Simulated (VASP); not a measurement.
# BaMg2Sb2 (P-3m1) in VASP: further runs, part 3 of 3

VASP 6.6.1. Earlier steps stand in the parts before.

## Step 5: Single point, r2SCAN (volume scaled by 1.10, then relaxed in part)

POSCAR reads:

```
BaMg2Sb2
1.0
    4.9421289677      0.0000000000      0.0000000000
   -2.4710644838      4.2800092348      0.0000000000
    0.0000000000      0.0000000000      8.4662046151
Ba Mg Sb
1 2 2
Direct
    0.0000000000      0.0000000000      0.0000000000
    0.3333333333      0.6666666667      0.6221949896
    0.6666666667      0.3333333333      0.3778050104
    0.3333333333      0.6666666667      0.2727811631
    0.6666666667      0.3333333333      0.7272188369
```

INCAR.step1 reads:

```
PREC = Accurate ; ENCUT = 520
ISMEAR = 0 ; SIGMA = 0.02
LREAL = False ; LASPH = True
NELM = 60 ; NBANDS = 20
GGA = PE ; ALGO = Normal
EDIFF = 1E-4 ; LWAVE = True
LCHARG = False
```

INCAR.step2 reads:

```
PREC = Accurate ; ENCUT = 520
EDIFF = 1E-6 ; ISMEAR = 0
SIGMA = 0.02 ; LREAL = False
LASPH = True ; NELM = 60
ALGO = Normal ; ISIF = 2
LWAVE = False ; LCHARG = False
METAGGA = R2SCAN ; LMIXTAU = True
NBANDS = 20 ; ISTART = 1
```

KPOINTS reads:

```
regular mesh
0
Gamma
  6 6 4
```

Potentials or basis: VASP PAW PBE potentials, release 64 (Ba_sv, Mg, Sb).

Run with:

```sh
$ cat potpaw_PBE.64/Ba_sv/POTCAR potpaw_PBE.64/Mg/POTCAR potpaw_PBE.64/Sb/POTCAR > POTCAR
$ cp INCAR.step1 INCAR
$ mpirun -np 1 vasp_std > vasp.out
$ cp INCAR.step2 INCAR
$ mpirun -np 1 vasp_std > vasp.out
```

OUTCAR:

```text
PREC = Accurate
   ENCUT = 520
   EDIFF = 1E-6
   ISMEAR = 0
   LREAL = False
   LASPH = True
   NELM = 60
   ISIF = 2
   METAGGA = R2SCAN
   ISTART = 1

 ion  position               nearest neighbor table
   1  0.000  0.000  0.000-   4 3.67   5 3.67   4 3.67   5 3.67   5 3.67   4 3.67
   2  0.333  0.667  0.622-   4 2.96   5 2.99   5 2.99   5 2.99   3 3.52   3 3.52   3 3.52
   3  0.667  0.333  0.378-   5 2.96   4 2.99   4 2.99   4 2.99   2 3.52   2 3.52   2 3.52
   4  0.333  0.667  0.273-   2 2.96   3 2.99   3 2.99   3 2.99   1 3.67   1 3.67   1 3.67
   5  0.667  0.333  0.727-   3 2.96   2 2.99   2 2.99   2 2.99   1 3.67   1 3.67   1 3.67

  LATTYP: Found a hexagonal cell.
 ALAT       =     4.9421289677
 C/A-ratio  =     1.7130683295

  Lattice vectors:

 A1 = (   4.9421289677,   0.0000000000,   0.0000000000)
 A2 = (  -2.4710644838,   4.2800092348,   0.0000000000)
 A3 = (   0.0000000000,   0.0000000000,   8.4662046151)

Analysis of symmetry for initial positions (statically):
=====================================================================
 Subroutine PRICEL returns:
 Original cell was already a primitive cell.

 Routine SETGRP: Setting up the symmetry group for a
 hexagonal supercell.

 Subroutine GETGRP returns: Found 12 space group operations
 (whereof 12 operations were pure point group operations)
 out of a pool of 24 trial point group operations.

The static configuration has the point symmetry D_3d.

Analysis of symmetry for dynamics (positions and initial velocities):
=====================================================================
 Subroutine PRICEL returns:
 Original cell was already a primitive cell.

 Routine SETGRP: Setting up the symmetry group for a
 hexagonal supercell.

 Subroutine GETGRP returns: Found 12 space group operations
 (whereof 12 operations were pure point group operations)
 out of a pool of 24 trial point group operations.

The dynamic configuration has the point symmetry D_3d.

 Subroutine INISYM returns: Found 12 space group operations
 (whereof 12 operations are pure point group operations),
 and found     1 'primitive' translations

----------------------------------------------------------------------------------------

                                     Primitive cell

  volume of cell :     179.0802

  direct lattice vectors                    reciprocal lattice vectors
     4.942128968  0.000000000  0.000000000     0.202341947  0.116822178  0.000000000
    -2.471064484  4.280009235  0.000000000     0.000000000  0.233644356  0.000000000
     0.000000000  0.000000000  8.466204615     0.000000000  0.000000000  0.118116682

  length of vectors
     4.942128968  4.942128968  8.466204615     0.233644356  0.233644356  0.118116682

  position of ions in fractional coordinates (direct lattice)
     0.000000000  0.000000000  0.000000000
     0.333333333  0.666666667  0.622194990
     0.666666667  0.333333333  0.377805010
     0.333333333  0.666666667  0.272781163
     0.666666667  0.333333333  0.727218837

  ion indices of the primitive-cell ions
   primitive index   ion index
                 1           1
                 2           2
                 3           3
                 4           4
                 5           5
[... 24 lines left out ...]

 Found     24 irreducible k-points:

 Following reciprocal coordinates:
            Coordinates               Weight
  0.000000  0.000000  0.000000      1.000000
  0.166667  0.000000  0.000000      6.000000
  0.333333 -0.000000  0.000000      6.000000
  0.500000 -0.000000  0.000000      3.000000
  0.166667  0.166667  0.000000      6.000000
  0.333333  0.166667  0.000000     12.000000
[... 16 lines left out ...]
  0.333333  0.166667  0.500000     12.000000
  0.333333  0.333333  0.500000      2.000000
   k-points           NKPTS =     24   k-points in BZ     NKDIM =     24   number of bands    NBANDS=     20
   number of dos      NEDOS =    301   number of ions     NIONS =      5
   total plane-waves  NPLWV = 102400
   dimension x,y,z NGX =    40 NGY =   40 NGZ =   64
   dimension x,y,z NGXF=    80 NGYF=   80 NGZF=  128
   ions per type =               1   2   2
   NGX,Y,Z   is equivalent  to a cutoff of  13.46, 13.46, 12.57 a.u.
   NGXF,Y,Z  is equivalent  to a cutoff of  26.91, 26.91, 25.13 a.u.
 SYSTEM =  unknown system
   PREC   = accura    normal or accurate (medium, high low for compatibility)
   ISTART =      1    job   : 0-new  1-cont  2-samecut
   ICHARG =      0    charge: 1-file 2-atom 10-const
   ISPIN  =      1    spin polarized calculation?
   LNONCOLLINEAR =      F non collinear calculations
   LSORBIT =      F    spin-orbit coupling
   LASPH  =      T    aspherical Exc in radial PAW
   ENCUT  =  520.0 eV  38.22 Ry    6.18 a.u.   9.19  9.19 15.74*2*pi/ulx,y,z
   NELM   =     60;   NELMIN=  2; NELMDL=  0     # of ELM steps
   EDIFF  = 0.1E-05   stopping-criterion for ELM
   LREAL  =      F    real-space projection
   EDIFFG = 0.1E-04   stopping-criterion for IOM
   NSW    =      0    number of steps for IOM
   IBRION =     -1    ionic relax: 0-MD 1-quasi-New 2-CG
   NFREE  =      0    steps in history (QN), initial steepest desc. (CG)
   ISIF   =      2    stress and relaxation
   ISYM   =      2    0-nonsym 1-usesym 2-fastsym
   POTIM  = 0.5000    time-step for ionic-motion
   TEBEG  =    0.0;   TEEND  =   0.0 temperature during run
   PSTRESS=    0.0 pullay stress
   NELECT =      24.0000    total number of electrons
   NUPDOWN=      -1.0000    fix difference up-down
   EMIN   =  10.00;   EMAX   =-10.00  energy-range for DOS
   EFERMI =   0.00;   METHOD = LEGACY
   ISMEAR =     0;   SIGMA  =   0.02  broadening in eV -4-tet -1-fermi 0-gaus
   EFERMI_NEDOS =   21; number of points for ismear=-14 and -15
   IALGO  =     38    algorithm
   IMIX   =      4    mixing-type and parameters
     AMIX     =   0.40;   BMIX     =  1.00
     AMIX_MAG =   1.60;   BMIX_MAG =  1.00
  volume/ion in A,a.u.               =      35.82       241.70
  Fermi-wavevector in a.u.,A,eV,Ry     =   0.837779  1.583172  9.549568  0.701873
  Thomas-Fermi vector in A             =   1.951725
   LORBIT       =      0    0 simple, 1 ext, 2 COOP (PROOUT), +10 PAW based schemes
   METAGGA = R2SCAN    functional components
   LHFCALC =     F    Hartree Fock is set to
   AEXX    =    0.0000 exact exchange contribution
   IVDW    =     0    specifies the selected vdW correction
   LEPSILON=     F    determine dielectric tensor
   LRPA    =     F    only Hartree local field effects (RPA)
 non-spin polarized calculation
 Gauss-broadening in eV      SIGMA  =   0.02
  energy-cutoff  :      520.00
  volume of cell :      179.08
 maximum number of plane-waves:      4845
 NGX is ok and might be reduce to    40
   NGX = 19   NGY = 19   NGZ = 31

 number of electron      24.0000000 magnetization

 Free energy of the ion-electron system (eV)
  ---------------------------------------------------
  ext. energy  EPLUGINS =         0.00000000
  ---------------------------------------------------
  free energy    TOTEN  =       -90.70134934 eV

  energy without entropy =      -90.70134934  energy(sigma->0) =      -90.70134934

 E-fermi :   2.7198     XC(G=0):  -8.4800

 val. band max:        2.5692677006   @ k =   0.0000   0.0000   0.0000
 cond. band min:       3.7766552274   @ k =   0.5000  -0.0000   0.0000
 fundamental gap:      1.2073875268
 Fermi energy:         2.7198453140

 k-point     1 :       0.0000    0.0000    0.0000
  band No.  band energies     occupation
      1     -26.4170      2.00000
      2     -11.2269      2.00000
      3     -11.1279      2.00000
      4     -11.1279      2.00000
      5      -6.6141      2.00000
      6      -5.7836      2.00000
[... 541 lines left out ...]
     19       7.8025      0.00000
     20       7.8025      0.00000

------------------------ aborting loop because EDIFF is reached ----------------------------------------

  FORCE on cell =-STRESS in cart. coord.  units (eV):
  Direction    XX          YY          ZZ          XY          YZ          ZX
  --------------------------------------------------------------------------------------
  -------------------------------------------------------------------------------------
  Total       -3.3241244     -3.3241244     -3.3189492     -0.0000000      0.0000000      0.0000000
  in kB      -29.7399549    -29.7399549    -29.6936541     -0.0000000      0.0000000      0.0000000
  external PRESSURE =     -29.7245213 kB  Pullay stress =       0.0000000 kB

 VOLUME and BASIS-vectors are now :
 -----------------------------------------------------------------------------
  energy-cutoff  :      520.00
  volume of cell :      179.08
      direct lattice vectors                 reciprocal lattice vectors
     4.942128968  0.000000000  0.000000000     0.202341947  0.116822178  0.000000000
    -2.471064484  4.280009235  0.000000000     0.000000000  0.233644356  0.000000000
     0.000000000  0.000000000  8.466204615     0.000000000  0.000000000  0.118116682

 POSITION                                       TOTAL-FORCE (eV/Angst)
 -----------------------------------------------------------------------------------
      0.00000      0.00000      0.00000        -0.000000      0.000000      0.000000
     -0.00000      2.85334      5.26763         0.000000      0.000000     -0.008041
      2.47106      1.42667      3.19857        -0.000000     -0.000000      0.008041
     -0.00000      2.85334      2.30942        -0.000000      0.000000      0.032627
      2.47106      1.42667      6.15678         0.000000      0.000000     -0.032627
 -----------------------------------------------------------------------------------
    total drift:                                0.000000     -0.000000      0.000000

  FREE ENERGIE OF THE ION-ELECTRON SYSTEM (eV)
  ---------------------------------------------------
  free  energy   TOTEN  =       -90.7013493418 eV

  energy  without entropy=      -90.7013493418  energy(sigma->0) =      -90.70134934
```

Run time: 4 min. Hardware: 1 thread of AMD EPYC 7R13 (Zen 3), shared host; peak memory 0.38 GiB.

What came out:

* Free energy: -90.7013 eV
* Pressure: -3.0 GPa
* Largest force: 0.033 eV/Å
* Band gap on the k mesh: 1.21 eV, indirect (least direct gap 1.66 eV)

Forces on the atoms (eV/Å):
```
Ba   0.000  0.000  0.000
Mg   0.000  0.000 -0.008
Mg   0.000  0.000  0.008
Sb   0.000  0.000  0.033
Sb   0.000  0.000 -0.033
```

Levels at points of the mesh, in eV from the valence-band top:
| k point | band 9 | band 10 | band 11 | band 12 | band 13 | band 14 | band 15 | band 16 |
| --- | --- | --- | --- | --- | --- | --- | --- | --- |
| (0.00, 0.00, 0.00) | -0.87 | -0.12 | 0.00 | 0.00 | 1.66 | 1.76 | 2.39 | 3.00 |
| (0.50, 0.00, 0.00) | -1.53 | -1.37 | -1.27 | -0.89 | 1.21 | 2.93 | 3.19 | 4.00 |
| (0.00, 0.00, 0.50) | -0.53 | -0.53 | -0.49 | -0.49 | 1.66 | 2.49 | 2.81 | 2.81 |
| (0.50, 0.00, 0.50) | -1.65 | -1.50 | -0.63 | -0.53 | 1.46 | 2.07 | 2.74 | 3.12 |

Caveat: the PAW data sets were made with another functional, which shifts forces and pressure a little; spin-orbit coupling is left out, which moves the levels of the heavy elements. A k mesh can miss the band edges.

## Step 6: Overview

| cell | gap on the mesh (eV) | pressure (GPa) | largest force (eV/Å) |
| --- | --- | --- | --- |
| a = 4.791, b = 4.791, c = 8.191 Å, angles 90.0, 90.0, 120.0°, 5 atoms | 1.14 | 0.2 | 0.04 |
| a = 4.837, b = 4.837, c = 8.276 Å, angles 90.0, 90.0, 120.0°, 5 atoms | 1.17 | -0.9 | 0.04 |
| a = 4.883, b = 4.883, c = 8.359 Å, angles 90.0, 90.0, 120.0°, 5 atoms | 1.19 | -1.9 | 0.04 |
| a = 4.942, b = 4.942, c = 8.466 Å, angles 90.0, 90.0, 120.0°, 5 atoms | 1.21 | -3.0 | 0.03 |

Alike in all rows: task single point; level r2SCAN; potentials or basis VASP PAW PBE potentials, release 64 (Ba_sv, Mg, Sb); no spin polarisation; k mesh 6 × 6 × 4; cutoff (eV) 520; smearing gaussian 0.02 eV.

Caveats: the PAW data sets were made with another functional, which shifts forces and pressure a little; spin-orbit coupling is left out, which moves the levels of the heavy elements.

Total energies depend on the potentials used, so only differences within one code and one set of settings carry meaning.
